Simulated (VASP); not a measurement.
# YHSe (P-6m2) in VASP: phonons with r2SCAN

Aim: the phonons of YHSe with r2SCAN.

All numbers are computed with VASP 6.6.1; they aren't measurements. Logs are shortened: lines on timing, memory, paths and dates and some standing lists are left out, and cuts for length are marked.

### Step 1. The cell of the first run

Symmetry: P-6m2, No. 187, hexagonal system. The conventional cell has a = 3.869 Å, b = 3.869 Å, c = 3.952 Å, α = 90.00°, β = 90.00°, γ = 120.00°. Y (site symmetry -6m2) has 3 H at 2.23 Å and 6 Se at 2.98 Å within 3.0 Å. H (site symmetry -6m2) has 3 Y at 2.23 Å and 6 Se at 2.98 Å within 3.0 Å. Within 4.0 Å of Se (site symmetry -6m2) lie 6 H at 2.98 Å and 6 Y at 2.98 Å and 8 Se at 3.87 to 3.95 Å.

### Step 2. Phonons, r2SCAN

File INCAR:

```
SYSTEM = YHSe
PREC = Accurate
ENCUT = 520
EDIFF = 1E-8
ISMEAR = 0
SIGMA = 0.01
LREAL = .FALSE.
LASPH = .TRUE.
NELM = 80
ALGO = Normal
ISIF = 2
LWAVE = .FALSE.
LCHARG = .FALSE.
METAGGA = R2SCAN
LMIXTAU = .TRUE.
NBANDS = 16
IBRION = 6
NFREE = 2
POTIM = 0.015
NSW = 1
```

File KPOINTS:

```
Automatic mesh
0
G
  8 8 6
  0 0 0
```

File POSCAR:

```
YHSe
1.0
    3.8692383083      0.0000000000      0.0000000000
   -1.9346191542      3.3508586683      0.0000000000
    0.0000000000      0.0000000000      3.9523991339
Y H Se
1 1 1
Direct
    0.0000000000      0.0000000000      0.0000000000
    0.3333333333      0.6666666667      0.0000000000
    0.6666666667      0.3333333333      0.5000000000
```

Potentials or basis: VASP PAW PBE potentials, release 64 (Y_sv, H, Se).

On the command line:

```bash
$ cat potpaw_PBE.64/Y_sv/POTCAR potpaw_PBE.64/H/POTCAR potpaw_PBE.64/Se/POTCAR > POTCAR
$ mpirun -np 1 vasp_std > vasp.out
```

OUTCAR:

```text
SYSTEM = YHSe
   PREC = Accurate
   ENCUT = 520
   EDIFF = 1E-8
   ISMEAR = 0
   LREAL = .FALSE.
   LASPH = .TRUE.
   NELM = 80
   ISIF = 2
   METAGGA = R2SCAN
   IBRION = 6
   NFREE = 2
   POTIM = 0.015
   NSW = 1

 ion  position               nearest neighbor table
   1  0.000  0.000  0.000-   2 2.23   2 2.23   2 2.23   3 2.98   3 2.98   3 2.98   3 2.98   3 2.98
                             3 2.98
   2  0.333  0.667  0.000-   1 2.23   1 2.23   1 2.23
   3  0.667  0.333  0.500-   1 2.98   1 2.98   1 2.98   1 2.98   1 2.98   1 2.98

  LATTYP: Found a hexagonal cell.
 ALAT       =     3.8692383083
 C/A-ratio  =     1.0214928156

  Lattice vectors:

 A1 = (   3.8692383083,   0.0000000000,   0.0000000000)
 A2 = (  -1.9346191542,   3.3508586683,   0.0000000000)
 A3 = (   0.0000000000,   0.0000000000,   3.9523991339)

Analysis of symmetry for initial positions (statically):
=====================================================================
 Subroutine PRICEL returns:
 Original cell was already a primitive cell.

 Routine SETGRP: Setting up the symmetry group for a
 hexagonal supercell.

 Subroutine GETGRP returns: Found 12 space group operations
 (whereof 12 operations were pure point group operations)
 out of a pool of 24 trial point group operations.

The static configuration has the point symmetry D_3h.

Analysis of symmetry for dynamics (positions and initial velocities):
=====================================================================
 Subroutine PRICEL returns:
 Original cell was already a primitive cell.

 Routine SETGRP: Setting up the symmetry group for a
 hexagonal supercell.

 Subroutine GETGRP returns: Found 12 space group operations
 (whereof 12 operations were pure point group operations)
 out of a pool of 24 trial point group operations.

The dynamic configuration has the point symmetry D_3h.

 Subroutine INISYM returns: Found 12 space group operations
 (whereof 12 operations are pure point group operations),
 and found     1 'primitive' translations

----------------------------------------------------------------------------------------

                                     Primitive cell

  volume of cell :      51.2439

  direct lattice vectors                    reciprocal lattice vectors
     3.869238308  0.000000000  0.000000000     0.258448801  0.149215485  0.000000000
    -1.934619154  3.350858668  0.000000000     0.000000000  0.298430969  0.000000000
     0.000000000  0.000000000  3.952399134     0.000000000  0.000000000  0.253010884

  length of vectors
     3.869238308  3.869238308  3.952399134     0.298430969  0.298430969  0.253010884

  position of ions in fractional coordinates (direct lattice)
     0.000000000  0.000000000  0.000000000
     0.333333333  0.666666667  0.000000000
     0.666666667  0.333333333  0.500000000

  ion indices of the primitive-cell ions
   primitive index   ion index
                 1           1
                 2           2
                 3           3

----------------------------------------------------------------------------------------

 KPOINTS: Automatic mesh

Automatic generation of k-mesh.
 Grid dimensions read from file:
 generate k-points for:    8    8    6

 Generating k-lattice:

  Cartesian coordinates                     Fractional coordinates (reciprocal lattice)
     0.032306100  0.018651936  0.000000000     0.125000000  0.000000000  0.000000000
     0.000000000  0.037303871  0.000000000     0.000000000  0.125000000  0.000000000
     0.000000000  0.000000000  0.042168481     0.000000000  0.000000000  0.166666667

  Length of vectors
     0.037303871  0.037303871  0.042168481

  Shift w.r.t. Gamma in fractional coordinates (k-lattice)
     0.000000000  0.000000000  0.000000000

 Subroutine IBZKPT returns following result:
 ===========================================

 Found     40 irreducible k-points:

 Following reciprocal coordinates:
            Coordinates               Weight
  0.000000  0.000000  0.000000      1.000000
  0.125000  0.000000  0.000000      6.000000
  0.250000  0.000000  0.000000      6.000000
  0.375000 -0.000000  0.000000      6.000000
  0.500000  0.000000  0.000000      3.000000
  0.125000  0.125000  0.000000      6.000000
[... 16 lines left out ...]
  0.250000  0.000000  0.333333     12.000000
  0.375000 -0.000000  0.333333     12.000000
 [... further k-points ...]
   k-points           NKPTS =     40   k-points in BZ     NKDIM =     40   number of bands    NBANDS=     16
   number of dos      NEDOS =    301   number of ions     NIONS =      3
   total plane-waves  NPLWV =  27000
   dimension x,y,z NGX =    30 NGY =   30 NGZ =   30
   dimension x,y,z NGXF=    60 NGYF=   60 NGZF=   60
   ions per type =               1   1   1
   NGX,Y,Z   is equivalent  to a cutoff of  12.89, 12.89, 12.62 a.u.
   NGXF,Y,Z  is equivalent  to a cutoff of  25.78, 25.78, 25.24 a.u.
 SYSTEM =  YHSe
   PREC   = accura    normal or accurate (medium, high low for compatibility)
   ISTART =      0    job   : 0-new  1-cont  2-samecut
   ICHARG =      2    charge: 1-file 2-atom 10-const
   ISPIN  =      1    spin polarized calculation?
   LNONCOLLINEAR =      F non collinear calculations
   LSORBIT =      F    spin-orbit coupling
   LASPH  =      T    aspherical Exc in radial PAW
   ENCUT  =  520.0 eV  38.22 Ry    6.18 a.u.   7.19  7.19  7.35*2*pi/ulx,y,z
   NELM   =     80;   NELMIN=  2; NELMDL= -5     # of ELM steps
   EDIFF  = 0.1E-07   stopping-criterion for ELM
   LREAL  =      F    real-space projection
   EDIFFG = 0.1E-06   stopping-criterion for IOM
   NSW    =     73    number of steps for IOM
   IBRION =      6    ionic relax: 0-MD 1-quasi-New 2-CG
   NFREE  =      2    steps in history (QN), initial steepest desc. (CG)
   ISIF   =      2    stress and relaxation
   ISYM   =      2    0-nonsym 1-usesym 2-fastsym
   POTIM  = 0.0150    time-step for ionic-motion
   TEBEG  =    0.0;   TEEND  =   0.0 temperature during run
   PSTRESS=    0.0 pullay stress
   NELECT =      18.0000    total number of electrons
   NUPDOWN=      -1.0000    fix difference up-down
   EMIN   =  10.00;   EMAX   =-10.00  energy-range for DOS
   EFERMI =   0.00;   METHOD = LEGACY
   ISMEAR =     0;   SIGMA  =   0.01  broadening in eV -4-tet -1-fermi 0-gaus
   EFERMI_NEDOS =   21; number of points for ismear=-14 and -15
   IALGO  =     38    algorithm
   IMIX   =      4    mixing-type and parameters
     AMIX     =   0.40;   BMIX     =  1.00
     AMIX_MAG =   1.60;   BMIX_MAG =  1.00
  volume/ion in A,a.u.               =      17.08       115.27
  Fermi-wavevector in a.u.,A,eV,Ry     =   1.155096  2.182816 18.153540  1.334248
  Thomas-Fermi vector in A             =   2.291728
   LORBIT       =      0    0 simple, 1 ext, 2 COOP (PROOUT), +10 PAW based schemes
   METAGGA = R2SCAN    functional components
   LHFCALC =     F    Hartree Fock is set to
   AEXX    =    0.0000 exact exchange contribution
   IVDW    =     0    specifies the selected vdW correction
   LEPSILON=     F    determine dielectric tensor
   LRPA    =     F    only Hartree local field effects (RPA)
 finite differences with symmetry
 non-spin polarized calculation
 Gauss-broadening in eV      SIGMA  =   0.01
  energy-cutoff  :      520.00
  volume of cell :       51.24
 maximum number of plane-waves:      1399
 NGX is ok and might be reduce to    30
   NGX = 15   NGY = 15   NGZ = 15

--------------------------------------- Ionic step        1  -------------------------------------------

 number of electron      17.9999999 magnetization

 Free energy of the ion-electron system (eV)
  ---------------------------------------------------
  ext. energy  EPLUGINS =         0.00000000
  ---------------------------------------------------
  free energy    TOTEN  =       -43.04993549 eV

  energy without entropy =      -43.04993549  energy(sigma->0) =      -43.04993549

------------------------ aborting loop because EDIFF is reached ----------------------------------------

  FORCE on cell =-STRESS in cart. coord.  units (eV):
  Direction    XX          YY          ZZ          XY          YZ          ZX
  --------------------------------------------------------------------------------------
  -------------------------------------------------------------------------------------
  Total       -0.6488894     -0.6488894     -0.6681419      0.0000000      0.0000000     -0.0000000
  in kB      -20.2879831    -20.2879831    -20.8899258      0.0000000      0.0000000     -0.0000000
  external PRESSURE =     -20.4886307 kB  Pullay stress =       0.0000000 kB
[... 92 lines left out ...]
  FREE ENERGIE OF THE ION-ELECTRON SYSTEM (eV)
  ---------------------------------------------------
  free  energy   TOTEN  =       -43.0491834600 eV

  energy  without entropy=      -43.0491834600  energy(sigma->0) =      -43.04918346

[... ionic steps 4 to 10 ...]

--------------------------------------- Ionic step       11  -------------------------------------------

 number of electron      18.0000000 magnetization

------------------------ aborting loop because EDIFF is reached ----------------------------------------
[... 69 lines left out ...]
--------------------------------------- Ionic step       13  -------------------------------------------

 number of electron      18.0000000 magnetization

 Free energy of the ion-electron system (eV)
  ---------------------------------------------------
  ext. energy  EPLUGINS =         0.00000000
  ---------------------------------------------------
  free energy    TOTEN  =       -43.04926318 eV

  energy without entropy =      -43.04926318  energy(sigma->0) =      -43.04926318

 E-fermi :   3.6984     XC(G=0): -10.6227

 val. band max:        3.4736802270   @ k =   0.0000   0.0000   0.5000
 cond. band min:       5.5512861828   @ k =   0.0000   0.0000   0.0000
 fundamental gap:      2.0776059559
 Fermi energy:         3.6984125195

 k-point     1 :       0.0000    0.0000    0.0000
  band No.  band energies     occupation
      1     -40.0662      2.00000
      2     -19.3775      2.00000
      3     -19.2746      2.00000
      4     -19.2746      2.00000
      5      -9.9053      2.00000
      6      -0.0005      2.00000
[... 433 lines left out ...]
      3     -19.4515      2.00000
      4     -19.3110      2.00000
      5      -9.0357      2.00000
      6      -0.9144      2.00000
[... 8 lines left out ...]
     15      11.2183      0.00000
     16      13.0591      0.00000

 [... further k-points ...]
[... 5 lines left out ...]
  --------------------------------------------------------------------------------------
  -------------------------------------------------------------------------------------
  Total       -0.6465946     -0.6465946     -0.6648851      0.0000000      0.0000000     -0.0000000
  in kB      -20.2162338    -20.2162338    -20.7881011      0.0000000      0.0000000     -0.0000000
  external PRESSURE =     -20.4068562 kB  Pullay stress =       0.0000000 kB
[... 18 lines left out ...]
  FREE ENERGIE OF THE ION-ELECTRON SYSTEM (eV)
  ---------------------------------------------------
  free  energy   TOTEN  =       -43.0492631760 eV

  energy  without entropy=      -43.0492631760  energy(sigma->0) =      -43.04926318

 INTERNAL STRAIN TENSORS FROM DISPLACED ATOMS
 ============================================

 INTERNAL STRAIN TENSOR FOR ION    1 for displacements in x,y,z  (eV/Angst):
          X           Y           Z          XY          YZ          ZX
  --------------------------------------------------------------------------------
  x     0.00000    -0.00000    -0.00000    -0.25802     0.00000     0.00000
  y    -0.25802     0.25802     0.00000    -0.00000     0.00000     0.00000
  z     0.00000     0.00000     0.00000     0.00000     0.00000     0.00000

 INTERNAL STRAIN TENSOR FOR ION    3 for displacements in x,y,z  (eV/Angst):
          X           Y           Z          XY          YZ          ZX
  --------------------------------------------------------------------------------
  x     0.00000    -0.00000    -0.00000    -0.25371     0.00000     0.00000
  y    -0.25371     0.25371     0.00000    -0.00000     0.00000     0.00000
  z     0.00000     0.00000     0.00000     0.00000    -0.00000     0.00000

 Eigenvectors and eigenvalues of the dynamical matrix
 ----------------------------------------------------

   1 f  =   31.204406 THz   196.063065 2PiTHz 1040.866945 cm-1   129.050996 meV
             X         Y         Z           dx          dy          dz
      0.000000  0.000000  0.000000     0.043920   -0.060484    0.000000
     -0.000000  2.233906  0.000000    -0.585608    0.806475   -0.000000
      1.934619  1.116953  1.976200     0.019267   -0.026533    0.000000
[... 43 lines left out ...]
   9 f/i=    0.009592 THz     0.060269 2PiTHz    0.319960 cm-1     0.039670 meV
             X         Y         Z           dx          dy          dz
      0.000000  0.000000  0.000000    -0.579783    0.434213    0.000000
     -0.000000  2.233906  0.000000    -0.061525    0.046077    0.000000
      1.934619  1.116953  1.976200    -0.548387    0.410700    0.000000

 ELASTIC MODULI CONTR FROM IONIC RELAXATION (kBar)
 Direction    XX          YY          ZZ          XY          YZ          ZX
 --------------------------------------------------------------------------------
 XX          -2.0718      2.0718      0.0000      0.0000     -0.0000      0.0000
 YY           2.0718     -2.0718     -0.0000      0.0000      0.0000      0.0000
 ZZ           0.0000     -0.0000     -0.0000     -0.0000      0.0000      0.0000
 XY           0.0000      0.0000     -0.0000     -2.0718      0.0000      0.0000
 YZ          -0.0000      0.0000      0.0000      0.0000     -0.0000      0.0000
 ZX           0.0000      0.0000      0.0000      0.0000      0.0000      0.0000
 --------------------------------------------------------------------------------
```

Run time: 53 min. Hardware: 1 thread of Intel Xeon Platinum 8259CL at 2.50GHz (Skylake/Cascade Lake), shared host; peak memory 0.36 GiB.

Results:

```
Highest phonon frequency at Γ, LO-TO splitting left out : 1041 cm⁻¹
```

Phonon frequencies in cm⁻¹ (negative: imaginary):
| q point | frequencies |
| --- | --- |
| (0.000, 0.000, 0.000) | 0 0 0 175 175 181 777 1041 1041 |

Caveat: the cell stands under pressure or tension, which shifts response properties; the PAW data sets were made with another functional, which shifts forces and pressure a little.
